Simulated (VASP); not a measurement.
# HoSb (Fm-3m) in VASP: electric field gradients with PBE

Aim: the electric field gradients of HoSb with PBE.

Everything below comes from runs of VASP 6.6.1. Logs are shortened: lines on timing, memory, paths and dates and some standing lists are left out, and cuts for length are marked.

### Step 1. The undisturbed crystal

Symmetry: Fm-3m, No. 225, cubic system. The conventional cell has a = 6.130 Å, b = 6.130 Å, c = 6.130 Å, α = 90.00°, β = 90.00°, γ = 90.00°. Ho (site symmetry m-3m) has 6 Sb at 3.06 Å as nearest neighbours. Around Sb (site symmetry m-3m) lie 6 Ho at 3.06 Å.

### Step 2. Electric field gradients, PBE, collinear spin, typed start (volume scaled by 0.9405, PAW files)

Input file INCAR:

```
  PREC = Accurate
  ENCUT = 520
  EDIFF = 1E-8
  ISMEAR = -1
  SIGMA = 0.05
  LREAL = False
  LASPH = True
  NELM = 150
  ALGO = Normal
  ISIF = 2
  LWAVE = False
  LCHARG = False
  ISPIN = 2
  MAGMOM = 4 0
  LORBIT = 11
  LMAXMIX = 6
  GGA = PE
  LEFG = True
  NBANDS = 24
```

Input file KPOINTS:

```
Automatic mesh
0
Gamma
  12 12 12
```

Input file POSCAR:

```
HoSb
1.0
    0.0000000000      3.0029636748      3.0029636748
    3.0029636748      0.0000000000      3.0029636748
    3.0029636748      3.0029636748      0.0000000000
Ho Sb
1 1
Direct
    0.0000000000      0.0000000000      0.0000000000
    0.5000000000      0.5000000000      0.5000000000
```

Potentials or basis: VASP PAW PBE potentials, release 64 (Ho, Sb).

Started as:

```console
> cat potpaw_PBE.64/Ho/POTCAR potpaw_PBE.64/Sb/POTCAR > POTCAR
> mpirun -np 1 vasp_std > vasp.out
```

OUTCAR:

```text
PREC = Accurate
   ENCUT = 520
   EDIFF = 1E-8
   ISMEAR = -1
   LREAL = False
   LASPH = True
   NELM = 150
   ISIF = 2
   ISPIN = 2
   LORBIT = 11
   GGA = PE

 ion  position               nearest neighbor table
   1  0.000  0.000  0.000-   2 3.00   2 3.00   2 3.00   2 3.00   2 3.00   2 3.00
   2  0.500  0.500  0.500-   1 3.00   1 3.00   1 3.00   1 3.00   1 3.00   1 3.00

  LATTYP: Found a face centered cubic cell.
 ALAT       =     6.0059273496

  Lattice vectors:

 A1 = (   0.0000000000,   3.0029636748,   3.0029636748)
 A2 = (   3.0029636748,   0.0000000000,   3.0029636748)
 A3 = (   3.0029636748,   3.0029636748,   0.0000000000)

Analysis of symmetry for initial positions (statically):
=====================================================================
 Subroutine PRICEL returns:
 Original cell was already a primitive cell.

 Routine SETGRP: Setting up the symmetry group for a
 face centered cubic supercell.

 Subroutine GETGRP returns: Found 48 space group operations
 (whereof 48 operations were pure point group operations)
 out of a pool of 48 trial point group operations.

The static configuration has the point symmetry O_h .

Analysis of symmetry for dynamics (positions and initial velocities):
=====================================================================
 Subroutine PRICEL returns:
 Original cell was already a primitive cell.

 Routine SETGRP: Setting up the symmetry group for a
 face centered cubic supercell.

 Subroutine GETGRP returns: Found 48 space group operations
 (whereof 48 operations were pure point group operations)
 out of a pool of 48 trial point group operations.

The dynamic configuration has the point symmetry O_h .

Analysis of structural, dynamic, and magnetic symmetry:
=====================================================================
 Subroutine PRICEL returns:
 Original cell was already a primitive cell.

 Routine SETGRP: Setting up the symmetry group for a
 face centered cubic supercell.

 Subroutine GETGRP returns: Found 48 space group operations
 (whereof 48 operations were pure point group operations)
 out of a pool of 48 trial point group operations.

The overall configuration has the point symmetry O_h .

 Subroutine INISYM returns: Found 48 space group operations
 (whereof 48 operations are pure point group operations),
 and found     1 'primitive' translations

----------------------------------------------------------------------------------------

                                     Primitive cell

  volume of cell :      54.1602

  direct lattice vectors                    reciprocal lattice vectors
     0.000000000  3.002963675  3.002963675    -0.166502181  0.166502181  0.166502181
     3.002963675  0.000000000  3.002963675     0.166502181 -0.166502181  0.166502181
     3.002963675  3.002963675  0.000000000     0.166502181  0.166502181 -0.166502181

  length of vectors
     4.246831956  4.246831956  4.246831956     0.288390236  0.288390236  0.288390236

  position of ions in fractional coordinates (direct lattice)
     0.000000000  0.000000000  0.000000000
     0.500000000  0.500000000  0.500000000

  ion indices of the primitive-cell ions
   primitive index   ion index
                 1           1
                 2           2

----------------------------------------------------------------------------------------

 KPOINTS: Automatic mesh

Automatic generation of k-mesh.
 Grid dimensions read from file:
 generate k-points for:   12   12   12

 Generating k-lattice:

  Cartesian coordinates                     Fractional coordinates (reciprocal lattice)
    -0.013875182  0.013875182  0.013875182     0.083333333  0.000000000  0.000000000
     0.013875182 -0.013875182  0.013875182     0.000000000  0.083333333  0.000000000
[... 55 lines left out ...]
   LASPH  =      T    aspherical Exc in radial PAW
   ENCUT  =  520.0 eV  38.22 Ry    6.18 a.u.   7.90  7.90  7.90*2*pi/ulx,y,z
   NELM   =    150;   NELMIN=  2; NELMDL= -5     # of ELM steps
   EDIFF  = 0.1E-07   stopping-criterion for ELM
   LREAL  =      F    real-space projection
   EDIFFG = 0.1E-06   stopping-criterion for IOM
   NSW    =      0    number of steps for IOM
   IBRION =     -1    ionic relax: 0-MD 1-quasi-New 2-CG
   NFREE  =      0    steps in history (QN), initial steepest desc. (CG)
   ISIF   =      2    stress and relaxation
   ISYM   =      2    0-nonsym 1-usesym 2-fastsym
   POTIM  = 0.5000    time-step for ionic-motion
   TEBEG  =    0.0;   TEEND  =   0.0 temperature during run
   PSTRESS=    0.0 pullay stress
   NELECT =      26.0000    total number of electrons
   NUPDOWN=      -1.0000    fix difference up-down
   EMIN   =  10.00;   EMAX   =-10.00  energy-range for DOS
   EFERMI =   0.00;   METHOD = LEGACY
   ISMEAR =    -1;   SIGMA  =   0.05  broadening in eV -4-tet -1-fermi 0-gaus
   EFERMI_NEDOS =   21; number of points for ismear=-14 and -15
   IALGO  =     38    algorithm
   IMIX   =      4    mixing-type and parameters
     AMIX     =   0.40;   BMIX     =  1.00
     AMIX_MAG =   1.60;   BMIX_MAG =  1.00
  volume/ion in A,a.u.               =      27.08       182.75
  Fermi-wavevector in a.u.,A,eV,Ry     =   1.281856  2.422356 22.356474  1.643155
  Thomas-Fermi vector in A             =   2.414201
   LORBIT       =     11    0 simple, 1 ext, 2 COOP (PROOUT), +10 PAW based schemes
   GGA     = PE    functional components
   LHFCALC =     F    Hartree Fock is set to
   AEXX    =    0.0000 exact exchange contribution
   IVDW    =     0    specifies the selected vdW correction
   LEPSILON=     F    determine dielectric tensor
   LRPA    =     F    only Hartree local field effects (RPA)
 spin polarized calculation
  energy-cutoff  :      520.00
  volume of cell :       54.16
 maximum number of plane-waves:      1477
   NGX = 15   NGY = 15   NGZ = 15

 number of electron      26.0000005 magnetization       3.8021062

 Free energy of the ion-electron system (eV)
  ---------------------------------------------------
  ext. energy  EPLUGINS =         0.00000000
  ---------------------------------------------------
  free energy    TOTEN  =       -12.64673862 eV

  energy without entropy =      -12.62441831  energy(sigma->0) =      -12.63557846

 E-fermi :   4.9857     XC(G=0): -10.3696

 val. band max:        4.9823413179   @ k =   0.4167   0.4167   0.0000
 cond. band min:       5.0071777081   @ k =   0.2500   0.1667   0.0000
 fundamental gap:      0.0248363901
 Fermi energy:         4.9857187197

 spin component 1

 k-point     1 :       0.0000    0.0000    0.0000
  band No.  band energies     occupation
      1     -43.2132      1.00000
      2     -18.0659      1.00000
      3     -18.0659      1.00000
      4     -18.0659      1.00000
      5      -4.9184      1.00000
      6       1.3659      1.00000
[... 637 lines left out ...]
     23      14.8209      0.00000
     24      15.5887      0.00000

 [... further k-points ...]

 spin component 2

 k-point     1 :       0.0000    0.0000    0.0000
  band No.  band energies     occupation
      1     -41.5435      1.00000
      2     -16.8832      1.00000
      3     -16.8831      1.00000
      4     -16.8831      1.00000
      5      -4.8591      1.00000
      6       4.1418      1.00000
[... 637 lines left out ...]
     23      15.1527      0.00000
     24      15.8591      0.00000

 [... further k-points ...]
[... 5 lines left out ...]
  --------------------------------------------------------------------------------------
  -------------------------------------------------------------------------------------
  Total        2.5568017      2.5568017      2.5568017      0.0000000      0.0000000      0.0000000
  in kB       75.6357974     75.6357974     75.6357974      0.0000000      0.0000000      0.0000000
  external PRESSURE =      75.6357974 kB  Pullay stress =       0.0000000 kB

 VOLUME and BASIS-vectors are now :
 -----------------------------------------------------------------------------
  energy-cutoff  :      520.00
  volume of cell :       54.16
      direct lattice vectors                 reciprocal lattice vectors
     0.000000000  3.002963675  3.002963675    -0.166502181  0.166502181  0.166502181
     3.002963675  0.000000000  3.002963675     0.166502181 -0.166502181  0.166502181
     3.002963675  3.002963675  0.000000000     0.166502181  0.166502181 -0.166502181

 POSITION                                       TOTAL-FORCE (eV/Angst)
 -----------------------------------------------------------------------------------
      0.00000      0.00000      0.00000        -0.000000      0.000000     -0.000000
      3.00296      3.00296      3.00296         0.000000      0.000000      0.000000
 -----------------------------------------------------------------------------------
    total drift:                                0.000000     -0.000000     -0.000000

  FREE ENERGIE OF THE ION-ELECTRON SYSTEM (eV)
  ---------------------------------------------------
  free  energy   TOTEN  =       -12.6467386199 eV

  energy  without entropy=      -12.6244183068  energy(sigma->0) =      -12.63557846

 Electric field gradients (V/A^2)
---------------------------------------------------------------------
 ion       V_xx      V_yy      V_zz      V_xy      V_xz      V_yz
---------------------------------------------------------------------
   1       0.000    -0.000     0.000     0.000     0.000     0.000
   2       0.000     0.000     0.000     0.000     0.000     0.000
---------------------------------------------------------------------

 Electric field gradients after diagonalization (V/A^2)
 (convention: |V_zz| > |V_xx| > |V_yy|)
----------------------------------------------------------------------
 ion       V_xx      V_yy      V_zz     asymmetry (V_yy - V_xx)/ V_zz
----------------------------------------------------------------------
   1      -0.000    -0.000     0.000       0.000
   2      -0.000    -0.000     0.000       0.000
----------------------------------------------------------------------

           NMR quadrupolar parameters

 Cq : quadrupolar parameter    Cq=e*Q*V_zz/h
 eta: asymmetry parameters     (V_yy - V_xx)/ V_zz
 Q  : nuclear electric quadrupole moment in mb (millibarn)
----------------------------------------------------------------------
 ion       Cq(MHz)       eta       Q (mb)
----------------------------------------------------------------------
   1       0.000       0.000       1.000
   2       0.000       0.000       1.000
----------------------------------------------------------------------

 total charge

# of ion       s       p       d       f       tot
--------------------------------------------------
    1        2.065   5.749   0.517  10.178  18.509
    2        1.125   1.479   0.016   0.000   2.620
--------------------------------------------------
tot          3.190   7.228   0.533  10.178  21.129

 magnetization (x)

# of ion       s       p       d       f       tot
--------------------------------------------------
    1        0.003  -0.027   0.045   3.660   3.681
    2       -0.003  -0.004   0.002   0.000  -0.005
--------------------------------------------------
tot         -0.000  -0.031   0.046   3.660   3.676
```

Run time: 3.3 min. Hardware: 1 thread of Intel Xeon 6975P-C (Granite Rapids), shared host; peak memory 0.34 GiB.

What came out:

```yaml
Free_energy: -12.6467 eV
Pressure: 7.6 GPa
Band_gap_on_the_k_mesh: none (metal or under the smearing width)
Net_moment: 3.80 μB per cell
Site_moments: Ho +3.68; Sb -0.01 μB
Valence_electrons_inside_the_program's_atomic_spheres: Ho 18.51; Sb 2.62
```

Electric field gradients, principal values (V/Å²):
| atom | Vxx | Vyy | Vzz |
| --- | --- | --- | --- |
| 1 Ho | 0.000 | 0.000 | 0.000 |
| 2 Sb | 0.000 | 0.000 | 0.000 |

Caveat: the magnetic or orbital state may not be the lowest; spin-orbit coupling is left out, which moves the levels of the heavy elements; without U or exact exchange the f levels are misplaced, which can shift volumes. The state reached can hang on the start; a lower one may exist.
